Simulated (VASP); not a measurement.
# TaN: structure and properties in VASP, part 2 of 3

What structure does TaN take at this level, and what are its properties? The start is a computed cell from the Materials Project.

VASP 6.6.1; r2SCAN; plane waves and PAW (Ta_pv, N).

So far. Step 2 (Full relaxation (r2SCAN)): It ends with forces that vanish by symmetry and a pressure of -0.04 GPa. Step 3 (Second relaxation): It ends with forces that vanish by symmetry and a pressure of -0.07 GPa. The volume moved by under 0.01 %: the run met its threshold at the first step. The relaxed cell has a = 4.404 Å (conventional setting).

### 4. Single point with fields (r2SCAN)

A single point on the relaxed cell gives a clean self-consistent state, with density, ELF and potential written out.

Input file INCAR:

```
SYSTEM = TaN
PREC = Accurate
ENCUT = 520
EDIFF = 1E-06
NELM = 100
ISMEAR = 0
SIGMA = 0.05
LREAL = .FALSE.
ALGO = Normal
METAGGA = R2SCAN
LASPH = .TRUE.
NBANDS = 14
LORBIT = 11
LWAVE = .FALSE.
LCHARG = .TRUE.
ISIF = 2
LELF = .TRUE.
LVHAR = .TRUE.
```

Input file POSCAR:

```
TaN
1.0
    0.0000000000      2.2019661584      2.2019661584
    2.2019661584      0.0000000000      2.2019661584
    2.2019661584      2.2019661584      0.0000000000
Ta N
1 1
Direct
    0.5000000000      0.5000000000      0.5000000000
    0.0000000000      0.0000000000      0.0000000000
```

Input file KPOINTS:

```
Automatic mesh
0
Gamma
10 10 10
0 0 0
```

PAW data sets: Ta_pv and N (PBE family, release 64).

The run is started by

```console
$ mpirun -np 2 vasp_std
```

What it wrote:

```text
[banner, memory and clock lines left out]
running    2 mpi-ranks, on    1 nodes
 distrk:  each k-point on    2 cores,    1 groups
 distr:  one band on    1 cores,    2 groups

 POSCAR found type information on POSCAR TaN
 POSCAR found :  2 types and       2 ions
 [... a notice as in an earlier step ...]

 LDA part: xc-table for (None), standard interpolation
 POSCAR, INCAR and KPOINTS ok, starting setup
 FFT: planning ... GRIDC
 FFT: planning ... GRID_SOFT
 FFT: planning ... GRID
 WAVECAR not read
 entering main loop
       N       E                     dE             d eps       ncg     rms          rms(c)
DAV:   1     0.482272424573E+02    0.48227E+02   -0.91244E+03  1322   0.125E+03
DAV:   2    -0.640856410651E+02   -0.11231E+03   -0.10584E+03  1598   0.319E+02
DAV:   3    -0.671751884692E+02   -0.30895E+01   -0.30563E+01  1508   0.500E+01
[... 1 cycle as in an earlier step ...]
DAV:   5    -0.671941021760E+02   -0.20680E-03   -0.20679E-03  1560   0.323E-01    0.247E+01
DAV:   6    -0.595471171361E+02    0.76470E+01   -0.59304E+00  1382   0.290E+01    0.936E+00
[... 2 cycles as in an earlier step ...]
DAV:   9    -0.596378286679E+02    0.10488E-01   -0.27994E-02  1454   0.154E+00    0.324E-01
DAV:  10    -0.596385002162E+02   -0.67155E-03   -0.20466E-03  1496   0.470E-01    0.766E-02
DAV:  11    -0.596385050515E+02   -0.48353E-05   -0.64931E-05  1658   0.841E-02    0.263E-02
DAV:  12    -0.596385029450E+02    0.21066E-05   -0.97984E-06  1448   0.308E-02    0.346E-03
DAV:  13    -0.596385025754E+02    0.36957E-06   -0.51480E-07   898   0.708E-03
   1 F= -.59638503E+02 E0= -.59637912E+02  d E =-.118117E-02
```

Wall time 24 s (2 MPI ranks of Intel Xeon Platinum 8488C (Sapphire Rapids), shared host); peak memory 0.25 GiB.

Parts of OUTCAR (step 4):

```text
The static configuration has the point symmetry O_h .

 Found     47 irreducible k-points:

   NELECT =      16.0000    total number of electrons

 E-fermi :   9.6066

  Total       -0.0096405     -0.0096405     -0.0096405      0.0000000      0.0000000      0.0000000
  in kB       -0.7233522     -0.7233522     -0.7233522      0.0000000      0.0000000      0.0000000
  external PRESSURE =      -0.7233522 kB  Pullay stress =       0.0000000 kB

 POSITION                                       TOTAL-FORCE (eV/Angst)
 -----------------------------------------------------------------------------------
      2.20197      2.20197      2.20197        -0.000000     -0.000000      0.000000
      0.00000      0.00000      0.00000         0.000000      0.000000     -0.000000
 -----------------------------------------------------------------------------------
    total drift:                                0.000000     -0.000000     -0.000000

  FREE ENERGIE OF THE ION-ELECTRON SYSTEM (eV)
  ---------------------------------------------------
  free  energy   TOTEN  =       -59.6385025754 eV

  energy  without entropy=      -59.6373214080  energy(sigma->0) =      -59.63791199

[... 16 parts as in an earlier step ...]
```

Numbers from this step:

| Item | Value |
| --- | --- |
| SCF cycles | 13 |

Valence electrons inside each PAW sphere by angular momentum. Sphere charges, by row:

```csv
atom,s (e),p (e),d (e),tot (e)
Ta1,0.276,6.218,2.445,8.939
N2,1.24,2.564,0,3.803
```

Electrostatic potential energy in the ac plane of the conventional cell at fractional y = 0.000, with atoms of Ta and N within 0.2 Å of it. With pseudopotentials it is smooth inside the atoms' cores, unlike the true potential.

Ten even steps from '_' (-51 eV) to '@' (-3 eV), each cell a mean:
```
__..%%%%##**++++++**%%@@++__
==##@@@@%%##******##%%@@@@++
%%@@@@@@@@%%######%%@@@@@@@@
##%%@@@@@@@@%%%%@@@@@@@@%%%%
**####@@@@@@%%##@@@@@@%%##**
++**##%%@@##..__==@@@@##**++
==++**##%%==__::__##%%##**++
++++**%%@@++____..%%%%##**++
****##%%@@@@++==##@@@@%%##**
####%%@@@@@@@@%%@@@@@@@@%%##
%%@@@@@@@@%%%%##%%@@@@@@@@%%
##@@@@@@%%##****####@@@@@@%%
__==@@@@##**++++**##%%@@##..
::__##%%##**++==++**##%%==__
```
Columns run along a (4.4 Å; values clipped at the 3rd and 97th percentile), rows up along c (4.4 Å), edges of the conventional cell, whose origin can differ from the input's. Atoms in or near the plane, at fractional coordinates: Ta at (0.50, 0.00), Ta at (0.00, 0.50), N at (0.00, 0.00), N at (0.50, 0.50).

Valence density in the ac plane of the conventional cell at fractional y = 0.000, with atoms of Ta and N within 0.2 Å of it. It is the smooth field of the valence electrons, not physical close to the nuclei.

Ten even steps from '0' (0.2 e/Å³) to '9' (4.3 e/Å³), each cell a mean:
```
75201589730136
42100255410013
10000011100001
00000000000000
32000122100013
76200256410147
97301478620159
97301367520158
54100134210025
11000011000001
00000000000000
21000133200012
64101477620025
86201599730147
```
Columns run along a (4.4 Å), rows up along c (4.4 Å), edges of the conventional cell, whose origin can differ from the input's. Atoms in or near the plane, at fractional coordinates: Ta at (0.50, 0.00), Ta at (0.00, 0.50), N at (0.00, 0.00), N at (0.50, 0.50).

ELF in the ac plane of the conventional cell at fractional y = 0.000, with atoms of Ta and N within 0.2 Å of it. It is the smooth field of the valence electrons, not physical close to the nuclei.

Values, 14 rows by 14 columns, each cell a mean:
```
0.48 0.73 0.72 0.34 0.27 0.32 0.12 0.06 0.23 0.34 0.24 0.53 0.77 0.58
0.77 0.77 0.62 0.29 0.24 0.38 0.32 0.27 0.38 0.33 0.21 0.45 0.72 0.77
0.55 0.50 0.38 0.24 0.18 0.24 0.27 0.26 0.26 0.20 0.19 0.31 0.45 0.53
0.24 0.23 0.20 0.19 0.24 0.29 0.34 0.36 0.33 0.28 0.22 0.19 0.21 0.24
0.30 0.35 0.28 0.20 0.38 0.62 0.72 0.73 0.68 0.53 0.28 0.20 0.33 0.34
0.15 0.31 0.35 0.23 0.50 0.77 0.73 0.65 0.76 0.68 0.33 0.26 0.38 0.23
0.02 0.15 0.30 0.24 0.55 0.77 0.48 0.26 0.65 0.73 0.36 0.26 0.27 0.06
0.06 0.23 0.34 0.24 0.53 0.77 0.58 0.48 0.73 0.72 0.34 0.27 0.32 0.12
0.27 0.38 0.33 0.21 0.45 0.72 0.77 0.77 0.77 0.62 0.29 0.24 0.38 0.32
0.26 0.26 0.20 0.19 0.31 0.45 0.53 0.55 0.50 0.38 0.24 0.18 0.24 0.27
0.36 0.33 0.28 0.22 0.19 0.21 0.24 0.24 0.23 0.20 0.19 0.24 0.29 0.34
0.73 0.68 0.53 0.28 0.20 0.33 0.34 0.30 0.35 0.28 0.20 0.38 0.62 0.72
0.65 0.76 0.68 0.33 0.26 0.38 0.23 0.15 0.31 0.35 0.23 0.50 0.77 0.73
0.26 0.65 0.73 0.36 0.26 0.27 0.06 0.02 0.15 0.30 0.24 0.55 0.77 0.48
```
Columns run along a (4.4 Å), rows up along c (4.4 Å), edges of the conventional cell, whose origin can differ from the input's. Atoms in or near the plane, at fractional coordinates: Ta at (0.50, 0.00), Ta at (0.00, 0.50), N at (0.00, 0.00), N at (0.50, 0.50).

In this run the pressure is -0.07 GPa, small enough to go on.

### 5. Band structure (r2SCAN)

The mesh alone shows little of the dispersion and can miss band extrema, so KPOINTS_OPT adds a path through the symmetry points after the self-consistent cycle.

Input file INCAR:

```
SYSTEM = TaN
PREC = Accurate
ENCUT = 520
EDIFF = 1E-06
NELM = 100
ISMEAR = 0
SIGMA = 0.05
LREAL = .FALSE.
ALGO = Normal
METAGGA = R2SCAN
LASPH = .TRUE.
NBANDS = 20
LORBIT = 11
LWAVE = .FALSE.
LCHARG = .FALSE.
KPAR = 2
```

POSCAR is that of step 4.

KPOINTS is that of step 4.

Input file KPOINTS_OPT:

```
Line mode
16
Line-mode
Reciprocal
  0.00000000   0.00000000   0.00000000 GAMMA
  0.50000000   0.00000000   0.50000000 X

  0.50000000   0.00000000   0.50000000 X
  0.50000000   0.25000000   0.75000000 W

  0.50000000   0.25000000   0.75000000 W
  0.37500000   0.37500000   0.75000000 K

  0.37500000   0.37500000   0.75000000 K
  0.00000000   0.00000000   0.00000000 GAMMA

  0.00000000   0.00000000   0.00000000 GAMMA
  0.50000000   0.50000000   0.50000000 L

  0.50000000   0.50000000   0.50000000 L
  0.62500000   0.25000000   0.62500000 U

  0.62500000   0.25000000   0.62500000 U
  0.50000000   0.25000000   0.75000000 W

  0.50000000   0.25000000   0.75000000 W
  0.50000000   0.50000000   0.50000000 L

  0.50000000   0.50000000   0.50000000 L
  0.37500000   0.37500000   0.75000000 K

  0.62500000   0.25000000   0.62500000 U
  0.50000000   0.00000000   0.50000000 X
```

The run is started by

```console
$ mpirun -np 2 vasp_std
```

What it wrote:

```text
[... set-up lines as in an earlier step ...]
 entering main loop
       N       E                     dE             d eps       ncg     rms          rms(c)
DAV:   1     0.613966663729E+02    0.61397E+02   -0.83977E+03  1888   0.877E+02
DAV:   2    -0.638209058488E+02   -0.12522E+03   -0.11758E+03  2252   0.269E+02
DAV:   3    -0.671846802529E+02   -0.33638E+01   -0.33238E+01  2212   0.394E+01
DAV:   4    -0.671940870758E+02   -0.94068E-02   -0.94057E-02  2080   0.226E+00
DAV:   5    -0.671941072583E+02   -0.20182E-04   -0.20182E-04  2132   0.103E-01    0.247E+01
DAV:   6    -0.595339879988E+02    0.76601E+01   -0.27043E+00  2128   0.203E+01    0.917E+00
DAV:   7    -0.596396411423E+02   -0.10565E+00   -0.54153E-01  1996   0.513E+00    0.616E+00
DAV:   8    -0.596562445606E+02   -0.16603E-01   -0.80740E-02  2072   0.257E+00    0.237E+00
DAV:   9    -0.596376724658E+02    0.18572E-01   -0.23826E-02  2080   0.141E+00    0.260E-01
DAV:  10    -0.596385053867E+02   -0.83292E-03   -0.25887E-03  2016   0.398E-01    0.746E-02
DAV:  11    -0.596385089445E+02   -0.35577E-05   -0.14208E-04  2144   0.946E-02    0.345E-02
DAV:  12    -0.596385028428E+02    0.61017E-05   -0.17505E-05  2068   0.394E-02    0.810E-03
DAV:  13    -0.596385024905E+02    0.35222E-06   -0.94553E-07  1752   0.732E-03
   1 F= -.59638502E+02 E0= -.59637912E+02  d E =-.118097E-02
 Start KPOINTS_OPT (optional k-point list driver)
k-point batch [1-47\160]
       N       E                     dE             ncg
DAV:   1    -0.117792985959E+04   -0.30626E+05     1880
DAV:   2    -0.707535809699E+04   -0.58974E+04     2220
DAV:   3    -0.724473673348E+04   -0.16938E+03     2168
DAV:   4    -0.724524078393E+04   -0.50405E+00     2052
DAV:   5    -0.724524192624E+04   -0.11423E-02     2092
DAV:   6    -0.724524193261E+04   -0.63665E-05     2060
DAV:   7    -0.724524193266E+04   -0.57533E-07     1572
[...]
k-point batch [142-160\160]
       N       E                     dE             ncg
DAV:   1     0.187655663282E+05   -0.14594E+05      760
DAV:   2     0.162920589720E+05   -0.24735E+04      916
DAV:   3     0.162197482498E+05   -0.72311E+02      856
DAV:   4     0.162195234959E+05   -0.22475E+00      824
DAV:   5     0.162195230239E+05   -0.47203E-03      856
DAV:   6     0.162195230214E+05   -0.24617E-05      836
DAV:   7     0.162195230214E+05   -0.15225E-07      648
```

It took 62 s on 2 MPI ranks; peak memory 0.31 GiB; 2 min of CPU time.

From OUTCAR (step 5):

```text
   k-points           NKPTS =     47   k-points in BZ     NKDIM =     47   number of bands    NBANDS=     20

   NELECT =      16.0000    total number of electrons

 E-fermi :   9.6064

 k-point     1 :       0.0000    0.0000    0.0000
  band No.  band energies     occupation
    ...
      6       5.4447      2.00000
      7       5.4447      2.00000
      8       7.4053      2.00000
      9       7.4053      2.00000
     10       7.4053      2.00000
     11       9.6867      0.02316
     12       9.6867      0.02316
     13      11.3072      0.00000
     14      19.0781      0.00000
     15      19.5346      0.00000
    ...

  Total       -0.0052684     -0.0052684     -0.0052684      0.0000000      0.0000000      0.0000000
  in kB       -0.3953005     -0.3953005     -0.3953005      0.0000000      0.0000000      0.0000000
  external PRESSURE =      -0.3953005 kB  Pullay stress =       0.0000000 kB

  FREE ENERGIE OF THE ION-ELECTRON SYSTEM (eV)
  ---------------------------------------------------
  free  energy   TOTEN  =       -59.6385024905 eV

  energy  without entropy=      -59.6373215231  energy(sigma->0) =      -59.63791201

[... 9 parts as in an earlier step ...]

[... 8 further parts left out ...]
```

Spin-orbit coupling is off here; with elements this heavy it splits and shifts levels by tenths of an eV or more.

Numbers from this step:

```yaml
bands: 20
fermi_energy: 9.606 eV
pressure: -0.03953 GPa
```

Electronic bands along the path, in eV, zero at the Fermi level; # counts the bands kept:

```csv
point,#1,#2,#3,#4,#5,#6,#7,#8
Γ,-4.16,-4.16,-4.16,-2.20,-2.20,-2.20,0.08,0.08
0.47 of the way,-8.43,-5.25,-5.25,-4.06,0.91,1.31,1.31,2.37
X,-7.12,-5.64,-5.02,-5.02,2.14,3.47,3.47,4.62
0.53 of the way,-7.21,-6.76,-6.75,-2.89,2.23,3.38,3.48,4.97
W,-7.87,-7.21,-7.21,-0.24,-0.24,3.48,4.11,4.70
0.47 of the way,-7.98,-7.25,-6.93,-1.55,1.12,3.30,4.28,4.91
K,-8.10,-7.26,-6.58,-2.33,2.46,2.50,4.65,5.12
0.47 of the way,-9.04,-7.42,-6.63,-0.48,-0.12,1.68,2.28,6.32
Γ,-4.16,-4.16,-4.16,-2.20,-2.20,-2.20,0.08,0.08
0.53 of the way,-8.39,-6.84,-6.84,-0.67,-0.25,-0.25,4.37,4.37
L,-10.84,-8.00,-8.00,1.86,1.86,2.01,4.02,7.74
0.47 of the way,-9.99,-7.65,-7.60,0.12,1.78,1.89,5.41,7.06
U,-8.10,-7.26,-6.58,-2.33,2.46,2.50,4.65,5.12
0.47 of the way,-8.00,-7.26,-6.87,-1.71,1.30,3.24,4.35,4.95
W,-7.87,-7.21,-7.21,-0.24,-0.24,3.48,4.11,4.70
0.53 of the way,-9.74,-7.57,-7.50,0.26,0.76,2.50,5.34,6.67
L,-10.84,-8.00,-8.00,1.86,1.86,2.01,4.02,7.74
0.47 of the way,-9.99,-7.65,-7.60,0.12,1.78,1.89,5.41,7.06
K,-8.10,-7.26,-6.58,-2.33,2.46,2.50,4.65,5.12
jump to U,-8.10,-7.26,-6.58,-2.33,2.46,2.50,4.65,5.12
0.53 of the way,-7.16,-6.58,-5.51,-4.11,2.96,3.21,3.25,4.80
X,-7.12,-5.64,-5.02,-5.02,2.14,3.47,3.47,4.62
```

Of the projections kept (Ta, N), the largest for each band there; the rest of the weight can lie on other orbitals:

```csv
point,#1,#2,#3,#4,#5,#6,#7,#8
Γ,N 0.96,N 0.96,N 0.96,Ta 1.00,Ta 1.00,Ta 1.00,Ta 1.00,Ta 1.00
X,N 0.69,Ta 1.00,N 0.86,N 0.86,Ta 1.00,Ta 1.00,Ta 1.00,Ta 0.77
W,N 0.60,N 0.56,N 0.56,Ta 0.71,Ta 0.71,Ta 1.00,Ta 0.85,Ta 0.96
K,N 0.51,N 0.62,N 0.65,Ta 0.75,Ta 0.79,Ta 1.00,Ta 0.85,Ta 0.83
Γ,N 0.96,N 0.96,N 0.96,Ta 1.00,Ta 1.00,Ta 1.00,Ta 1.00,Ta 1.00
L,Ta 0.56,N 0.53,N 0.53,Ta 0.95,Ta 0.95,Ta 0.71,Ta 0.73,Ta 0.67
```

The electronic bands as a text plot (rows in eV, shown from -8.0 to 1.7 only):

```
    1.5 |  *  *     *        **   * *   *       *      * *
    1.1 | *  *         *   *   *        *  *          **
    0.7 |   *        *     ** * *  *   *         *   **   *
    0.3 |***          *     *    *          *       **
   -0.1 |                    * *  *   **          ***      *
   -0.5 |  *          *   *  *        *
   -0.9 |            *        **     *       *   *
   -1.3 | *              *    ***    *                      *
   -1.7 |              *        *   *         * *
   -2.1 |*          *   *       ****           *             *
   -2.5 | *
   -2.9 |  *                                                  *
   -3.4 |
   -3.8 |   *      *
   -4.2 |*                       **                            *
   -4.6 |**  **   *              * *
   -5.0 |  *    **              *                               *
   -5.4 |   ***** *             *   *                          *
   -5.8 |        *             **   *                           *
   -6.2 | *       **          **     *                        *
   -6.6 |  *       *    *    *                 *             * *
   -7.0 |        ******* * ** *      **       * ** *        *  **
   -7.4 |       *   *******  * *       *     *********     ****
   -7.8 |            ***   ** *         *****    **   *****
         Γ       X    W  K        Γ      L     U  W     L   K|U X
```

There is no gap at this level.

(Part 2 of 3 ends here.)

[Lines on the potential files, build, host, timing and source positions are cut from VASP's logs without a mark.]

[Logs are printed without paths, hosts, clocks, repeated set-up lines and the standing remarks that a program may print on its own settings, such as how far it seeks lower states.]

[Hosts, paths, dates, database ids (printed as entryN), source tags and the programs' standing remarks are cut or masked in the printed files.]

[A measured line is paired with the nearest computed mode of its activity, which favours agreement.]

[In band tables of VASP the shares of atoms and orbitals are scaled to a sum of 1 inside the atoms' spheres.]
